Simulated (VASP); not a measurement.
# CuTe in VASP: notebook

Runs on CuTe. Level: PBE. Tasks: single point.

All numbers are computed with VASP 6.6.1; they aren't measurements. Logs are shortened: lines on timing, memory, paths and dates and some standing lists are left out, and cuts for length are marked.

**1. The cell of the first run**

The cell holds a sheet with vacuum, 4 atoms: a = 3.320 Å, b = 3.978 Å, c = 31.457 Å, α = 90.00°, β = 90.00°, γ = 90.00°.

The cell was built by a generator and needn't be a form met in nature.

**2. Single point, PBE (species swapped into a sheet of the CuTe type)**

File INCAR:

```
PREC = Accurate ; ENCUT = 520
EDIFF = 1E-6 ; ISMEAR = 0
SIGMA = 0.1 ; LREAL = F
LASPH = T ; NELM = 100
ALGO = Fast ; ISIF = 2
LWAVE = F ; LCHARG = F
LDIPOL = T ; IDIPOL = 3
DIPOL = 0.5 0.5 0.286 ; GGA = PE
NBANDS = 25
```

File KPOINTS:

```
regular mesh
0
Gamma
  14 12 1
```

File POSCAR:

```
CuTe
1.0
    3.3202399762      0.0000000000      0.0000000000
    0.0000000000      3.9776828673      0.0000000000
    0.0000000000      0.0000000000     31.4573051200
Cu Te
2 2
Direct
    0.0000000000      0.5000000000      0.2786996544
    0.5000000000      0.0000000000      0.2935044785
    0.0000000000      0.0000000000      0.2250646308
    0.5000000000      0.5000000000      0.3471395021
```

Potentials or basis: VASP PAW PBE potentials, release 64 (Cu, Te).

Command:

```console
> cat potpaw_PBE.64/Cu/POTCAR potpaw_PBE.64/Te/POTCAR > POTCAR
> mpirun -np 1 vasp_std > vasp.out
```

OUTCAR:

```text
PREC = Accurate
   ENCUT = 520
   EDIFF = 1E-6
   ISMEAR = 0
   LREAL = F
   LASPH = T
   NELM = 100
   ISIF = 2
   GGA = PE

 ion  position               nearest neighbor table
   1  0.000  0.500  0.279-   3 2.61   3 2.61   2 2.63   2 2.63   2 2.63   2 2.63   4 2.72   4 2.72

   2  0.500  0.000  0.294-   4 2.61   4 2.61   1 2.63   1 2.63   1 2.63   1 2.63   3 2.72   3 2.72

   3  0.000  0.000  0.225-   1 2.61   1 2.61   2 2.72   2 2.72
   4  0.500  0.500  0.347-   2 2.61   2 2.61   1 2.72   1 2.72

  LATTYP: Found a simple orthorhombic cell.
 ALAT       =     3.3202399762
 B/A-ratio  =     1.1980106546
 C/A-ratio  =     9.4744070746

  Lattice vectors:

 A1 = (   3.3202399762,   0.0000000000,   0.0000000000)
 A2 = (   0.0000000000,   3.9776828673,   0.0000000000)
 A3 = (   0.0000000000,   0.0000000000,  31.4573051200)

Analysis of symmetry for initial positions (statically):
=====================================================================
 Subroutine PRICEL returns:
 Original cell was already a primitive cell.

 Routine SETGRP: Setting up the symmetry group for a
 simple orthorhombic supercell.

 Subroutine GETGRP returns: Found  8 space group operations
 (whereof  4 operations were pure point group operations)
 out of a pool of  8 trial point group operations.

The static configuration has the point symmetry C_2v.
 The point group associated with its full space group is D_2h.

Analysis of symmetry for dynamics (positions and initial velocities):
=====================================================================
 Subroutine PRICEL returns:
 Original cell was already a primitive cell.

 Routine SETGRP: Setting up the symmetry group for a
 simple orthorhombic supercell.

 Subroutine GETGRP returns: Found  8 space group operations
 (whereof  4 operations were pure point group operations)
 out of a pool of  8 trial point group operations.

The dynamic configuration has the point symmetry C_2v.
 The point group associated with its full space group is D_2h.

 Subroutine INISYM returns: Found  8 space group operations
 (whereof  4 operations are pure point group operations),
 and found     1 'primitive' translations

----------------------------------------------------------------------------------------

                                     Primitive cell

  volume of cell :     415.4523

  direct lattice vectors                    reciprocal lattice vectors
     3.320239976  0.000000000  0.000000000     0.301183049  0.000000000  0.000000000
     0.000000000  3.977682867  0.000000000     0.000000000  0.251402647  0.000000000
     0.000000000  0.000000000 31.457305120     0.000000000  0.000000000  0.031789118

  length of vectors
     3.320239976  3.977682867 31.457305120     0.301183049  0.251402647  0.031789118

  position of ions in fractional coordinates (direct lattice)
     0.000000000  0.500000000  0.278699654
     0.500000000  0.000000000  0.293504478
     0.000000000  0.000000000  0.225064631
     0.500000000  0.500000000  0.347139502

  ion indices of the primitive-cell ions
   primitive index   ion index
                 1           1
                 2           2
                 3           3
                 4           4

----------------------------------------------------------------------------------------

 KPOINTS: regular mesh

Automatic generation of k-mesh.
 Grid dimensions read from file:
 generate k-points for:   14   12    1

 Generating k-lattice:

  Cartesian coordinates                     Fractional coordinates (reciprocal lattice)
     0.021513075  0.000000000  0.000000000     0.071428571  0.000000000  0.000000000
     0.000000000  0.020950221  0.000000000     0.000000000  0.083333333  0.000000000
     0.000000000  0.000000000  0.031789118     0.000000000  0.000000000  1.000000000

  Length of vectors
     0.021513075  0.020950221  0.031789118

  Shift w.r.t. Gamma in fractional coordinates (k-lattice)
     0.000000000  0.000000000  0.000000000

 Subroutine IBZKPT returns following result:
 ===========================================

 Found     56 irreducible k-points:

 Following reciprocal coordinates:
            Coordinates               Weight
  0.000000  0.000000  0.000000      1.000000
  0.071429  0.000000  0.000000      2.000000
  0.142857  0.000000  0.000000      2.000000
  0.214286  0.000000  0.000000      2.000000
  0.285714  0.000000  0.000000      2.000000
  0.357143  0.000000  0.000000      2.000000
[... 16 lines left out ...]
  0.428571  0.166667  0.000000      4.000000
  0.500000  0.166667  0.000000      2.000000
 [... further k-points ...]
   k-points           NKPTS =     56   k-points in BZ     NKDIM =     56   number of bands    NBANDS=     25
   number of dos      NEDOS =    301   number of ions     NIONS =      4
   total plane-waves  NPLWV = 201600
   dimension x,y,z NGX =    28 NGY =   30 NGZ =  240
   dimension x,y,z NGXF=    56 NGYF=   60 NGZF=  480
   ions per type =               2   2
   NGX,Y,Z   is equivalent  to a cutoff of  14.02, 12.54, 12.68 a.u.
   NGXF,Y,Z  is equivalent  to a cutoff of  28.04, 25.08, 25.37 a.u.
 SYSTEM =  unknown system
   PREC   = accura    normal or accurate (medium, high low for compatibility)
   ISTART =      0    job   : 0-new  1-cont  2-samecut
   ICHARG =      2    charge: 1-file 2-atom 10-const
   ISPIN  =      1    spin polarized calculation?
   LNONCOLLINEAR =      F non collinear calculations
   LSORBIT =      F    spin-orbit coupling
   LASPH  =      T    aspherical Exc in radial PAW
   ENCUT  =  520.0 eV  38.22 Ry    6.18 a.u.   6.17  7.40 58.49*2*pi/ulx,y,z
   NELM   =    100;   NELMIN=  2; NELMDL= -5     # of ELM steps
   EDIFF  = 0.1E-05   stopping-criterion for ELM
   LREAL  =      F    real-space projection
   EDIFFG = 0.1E-04   stopping-criterion for IOM
   NSW    =      0    number of steps for IOM
   IBRION =     -1    ionic relax: 0-MD 1-quasi-New 2-CG
   NFREE  =      0    steps in history (QN), initial steepest desc. (CG)
   ISIF   =      2    stress and relaxation
   ISYM   =      2    0-nonsym 1-usesym 2-fastsym
   POTIM  = 0.5000    time-step for ionic-motion
   TEBEG  =    0.0;   TEEND  =   0.0 temperature during run
   PSTRESS=    0.0 pullay stress
   NELECT =      34.0000    total number of electrons
   NUPDOWN=      -1.0000    fix difference up-down
   EMIN   =  10.00;   EMAX   =-10.00  energy-range for DOS
   EFERMI =   0.00;   METHOD = LEGACY
   ISMEAR =     0;   SIGMA  =   0.10  broadening in eV -4-tet -1-fermi 0-gaus
   EFERMI_NEDOS =   21; number of points for ismear=-14 and -15
   IALGO  =     68    algorithm
   IMIX   =      4    mixing-type and parameters
     AMIX     =   0.40;   BMIX     =  1.00
     AMIX_MAG =   1.60;   BMIX_MAG =  1.00
  volume/ion in A,a.u.               =     103.86       700.90
  Fermi-wavevector in a.u.,A,eV,Ry     =   0.710767  1.343155  6.873529  0.505190
  Thomas-Fermi vector in A             =   1.797702
   LORBIT       =      0    0 simple, 1 ext, 2 COOP (PROOUT), +10 PAW based schemes
   GGA     = PE    functional components
   LHFCALC =     F    Hartree Fock is set to
   AEXX    =    0.0000 exact exchange contribution
   IVDW    =     0    specifies the selected vdW correction
   LEPSILON=     F    determine dielectric tensor
   LRPA    =     F    only Hartree local field effects (RPA)
 non-spin polarized calculation
 RMM-DIIS sequential band-by-band and
 Gauss-broadening in eV      SIGMA  =   0.10
  energy-cutoff  :      520.00
  volume of cell :      415.45
 maximum number of plane-waves:     11264
 NGX is ok and might be reduce to    28
   NGX = 13   NGY = 15   NGZ =117

 dipolmoment           0.000000      0.000000      0.000065 electrons x Angstroem

 number of electron      34.0000024 magnetization

 dipolmoment           0.000000      0.000000     -0.000022 electrons x Angstroem

 Free energy of the ion-electron system (eV)
  ---------------------------------------------------
  ext. energy  EPLUGINS =         0.00000000
  ---------------------------------------------------
  free energy    TOTEN  =       -14.01374439 eV

  energy without entropy =      -14.00676720  energy(sigma->0) =      -14.01025580

 E-fermi :  -2.2884     XC(G=0):  -2.6545

 val. band max:       -2.3767079612   @ k =   0.1429   0.1667   0.0000
 cond. band min:      -2.2799064437   @ k =   0.3571   0.1667   0.0000
 fundamental gap:      0.0968015175
 Fermi energy:        -2.2884276236

 k-point     1 :       0.0000    0.0000    0.0000
  band No.  band energies     occupation
      1     -14.8060      2.00000
      2     -14.1569      2.00000
      3      -8.0109      2.00000
      4      -6.5623      2.00000
      5      -6.2081      2.00000
      6      -5.6560      2.00000
[... 17 lines left out ...]
     24       2.6542      0.00000
     25       2.7296      0.00000

 k-point     2 :       0.0714    0.0000    0.0000
  band No.  band energies     occupation
      1     -14.7495      2.00000
      2     -14.1073      2.00000
      3      -7.9521      2.00000
      4      -6.5447      2.00000
      5      -6.1870      2.00000
      6      -5.6499      2.00000
[... 17 lines left out ...]
     24       2.7373      0.00000
     25       2.8447      0.00000

 k-point     3 :       0.1429    0.0000    0.0000
  band No.  band energies     occupation
      1     -14.5830      2.00000
      2     -13.9626      2.00000
      3      -7.7802      2.00000
      4      -6.4997      2.00000
      5      -6.1261      2.00000
      6      -5.6305      2.00000
[... 552 lines left out ...]
 k-point    23 :       0.4286    0.1667    0.0000
  band No.  band energies     occupation
      1     -13.1064      2.00000
      2     -12.8998      2.00000
      3      -7.3881      2.00000
      4      -7.3266      2.00000
      5      -6.3468      2.00000
      6      -6.0768      2.00000
[... 17 lines left out ...]
     24       4.2317      0.00000
     25       4.8285      0.00000

 k-point    24 :       0.5000    0.1667    0.0000
  band No.  band energies     occupation
      1     -12.8961      2.00000
      2     -12.8961      2.00000
      3      -7.5460      2.00000
      4      -7.5459      2.00000
      5      -6.1681      2.00000
      6      -6.1681      2.00000
[... 17 lines left out ...]
     24       4.4330      0.00000
     25       5.1642      0.00000

 [... further k-points ...]

------------------------ aborting loop because EDIFF is reached ----------------------------------------

 vacuum level on the upper side and lower side of the slab       (xc-potential included)        -0.324        -0.328

  FORCE on cell =-STRESS in cart. coord.  units (eV):
  Direction    XX          YY          ZZ          XY          YZ          ZX
  --------------------------------------------------------------------------------------
  -------------------------------------------------------------------------------------
  Total        0.0598835      0.1533867      0.1470856      0.0000000      0.0000000      0.0000000
  in kB        0.2309387      0.5915306      0.5672305      0.0000000      0.0000000      0.0000000
  external PRESSURE =       0.4632333 kB  Pullay stress =       0.0000000 kB

 VOLUME and BASIS-vectors are now :
 -----------------------------------------------------------------------------
  energy-cutoff  :      520.00
  volume of cell :      415.45
      direct lattice vectors                 reciprocal lattice vectors
     3.320239976  0.000000000  0.000000000     0.301183049  0.000000000  0.000000000
     0.000000000  3.977682867  0.000000000     0.000000000  0.251402647  0.000000000
     0.000000000  0.000000000 31.457305120     0.000000000  0.000000000  0.031789118

 POSITION                                       TOTAL-FORCE (eV/Angst)
 -----------------------------------------------------------------------------------
      0.00000      1.98884      8.76714         0.000000      0.000000     -0.002411
      1.66012      0.00000      9.23286         0.000000      0.000000      0.002411
      0.00000      0.00000      7.07993         0.000000      0.000000     -0.032015
      1.66012      1.98884     10.92007         0.000000      0.000000      0.032015
 -----------------------------------------------------------------------------------
    total drift:                                0.000000      0.000000      0.000058

  FREE ENERGIE OF THE ION-ELECTRON SYSTEM (eV)
  ---------------------------------------------------
  free  energy   TOTEN  =       -14.0137443875 eV

  energy  without entropy=      -14.0067672035  energy(sigma->0) =      -14.01025580

 vacuum level on the upper side and lower side of the slab         2.058         2.055
```

Run time: 9.4 min. Hardware: 1 thread of Intel Xeon Platinum 8488C (Sapphire Rapids), shared host; peak memory 0.83 GiB.

What came out:

- Free energy: -14.0137 eV
- Largest force: 0.032 eV/Å
- Band gap on the k mesh: none (metal or under the smearing width)

Forces on the atoms (eV/Å):
```
Cu   0.000  0.000 -0.002
Cu   0.000  0.000  0.002
Te   0.000  0.000 -0.032
Te   0.000  0.000  0.032
```

Spin-orbit coupling is left out, which matters for the levels of Te.

**3. Single point, PBE (species swapped into a sheet of the CuTe type)**

File INCAR:

```
SYSTEM = CuTe
PREC = Accurate
ENCUT = 520
EDIFF = 1E-6
ISMEAR = 0
SIGMA = 0.1
LREAL = .False.
LASPH = .True.
NELM = 100
ALGO = Fast
ISIF = 2
LWAVE = .False.
LCHARG = .False.
LDIPOL = .True.
IDIPOL = 3
DIPOL = 0.5 0.5 0.286
GGA = PE
NBANDS = 25
```

File KPOINTS:

```
Automatic mesh
0
Gamma
  14 12 1
  0 0 0
```

File POSCAR:

```
CuTe
1.0
    3.4174706842      0.0000000000      0.0000000000
    0.0000000000      3.9798064990      0.0000000000
    0.0000000000      0.0000000000     31.4573051200
Cu Te
2 2
Direct
    0.0000000000      0.5000000000      0.2801221223
    0.5000000000      0.0000000000      0.2920820106
    0.0000000000      0.0000000000      0.2266638732
    0.5000000000      0.5000000000      0.3455402597
```

Potentials or basis: VASP PAW PBE potentials, release 64 (Cu, Te).

Command:

```console
> cat potpaw_PBE.64/Cu/POTCAR potpaw_PBE.64/Te/POTCAR > POTCAR
> mpirun -np 1 vasp_std > vasp.out
```

Wall time 13 min (1 thread of Intel Xeon Platinum 8488C (Sapphire Rapids), shared host); peak memory 0.86 GiB.

It converged, with:

```yaml
Free_energy: -13.9976 eV
Largest_force: 0.192 eV/Å
Band_gap_on_the_k_mesh: none (metal or under the smearing width)
```

Forces in eV/Å, atoms in the order of the input:
```
Cu   0.000  0.000 -0.010
Cu   0.000  0.000  0.010
Te   0.000  0.000 -0.192
Te   0.000  0.000  0.192
```

Levels at points of the mesh, in eV from the Fermi level:
| k point | band 15 | band 16 | band 17 | band 18 | band 19 | band 20 |
| --- | --- | --- | --- | --- | --- | --- |
| (0.00, 0.00, 0.00) | -1.39 | 0.56 | 0.71 | 2.08 | 2.73 | 3.38 |
| (0.50, 0.00, 0.00) | -0.89 | -0.89 | 0.72 | 0.72 | 2.85 | 2.85 |
| (0.00, 0.50, 0.00) | -1.49 | -1.49 | 1.95 | 1.95 | 3.08 | 3.08 |
| (0.50, 0.50, 0.00) | -1.74 | -1.74 | -1.28 | -1.28 | 3.37 | 3.37 |

**4. Single point, PBE (species swapped into a sheet of the CuTe type)**

File INCAR:

```
ALGO     = Fast           # electronic algorithm
DIPOL    = 0.5 0.5 0.286
EDIFF    = 1E-6           # SCF threshold, eV
ENCUT    = 520            # plane-wave cutoff, eV
GGA      = PE             # functional
IDIPOL   = 3            
ISIF     = 2              # what is computed and relaxed
ISMEAR   = 0              # smearing method
LASPH    = T              # aspherical terms in the spheres
LCHARG   = F              # write CHGCAR
LDIPOL   = T            
LREAL    = F              # projectors in reciprocal space
LWAVE    = F              # write WAVECAR
NBANDS   = 25             # bands
NELM     = 100            # most SCF steps
PREC     = Accurate       # precision mode
SIGMA    = 0.1            # smearing width, eV
```

File KPOINTS:

```
k-points
0
Gamma
  6 4 1
```

POSCAR is that of step 3.

Command:

```console
> cat potpaw_PBE.64/Cu/POTCAR potpaw_PBE.64/Te/POTCAR > POTCAR
> mpirun -np 1 vasp_std > vasp.out
```

Wall time 3.7 min (1 thread of Intel Xeon Platinum 8488C (Sapphire Rapids), shared host); peak memory 0.53 GiB.

It converged, with:

```
Free energy            : -14.0032 eV
Largest force          : 0.034 eV/Å
Band gap on the k mesh : none (metal or under the smearing width)
```

Forces on the atoms (eV/Å):
```
Cu   0.000  0.000  0.001
Cu   0.000  0.000 -0.001
Te   0.000  0.000 -0.034
Te   0.000  0.000  0.034
```

Levels at points of the mesh, in eV from the Fermi level:
```
           k point  band 12  band 13  band 14  band 15  band 16  band 17  band 18  band 19  band 20  band 21
(0.00, 0.00, 0.00)    -2.16    -1.75    -1.67    -1.56     0.40     0.52     1.88     2.55     3.23     4.15
(0.50, 0.00, 0.00)    -2.63    -2.42    -2.42    -1.06    -1.06     0.57     0.57     2.67     2.67     5.37
(0.00, 0.50, 0.00)    -2.69    -2.55    -2.55    -1.66    -1.66     1.75     1.75     2.91     2.91     5.79
(0.50, 0.50, 0.00)    -2.67    -2.30    -2.30    -1.91    -1.91    -1.45    -1.45     3.20     3.20     3.24
```

Caveat: the k mesh is coarse (spacing up to 0.39 Å⁻¹), so the values aren't converged. The run has no spin-orbit coupling, so splittings on Te are missing.
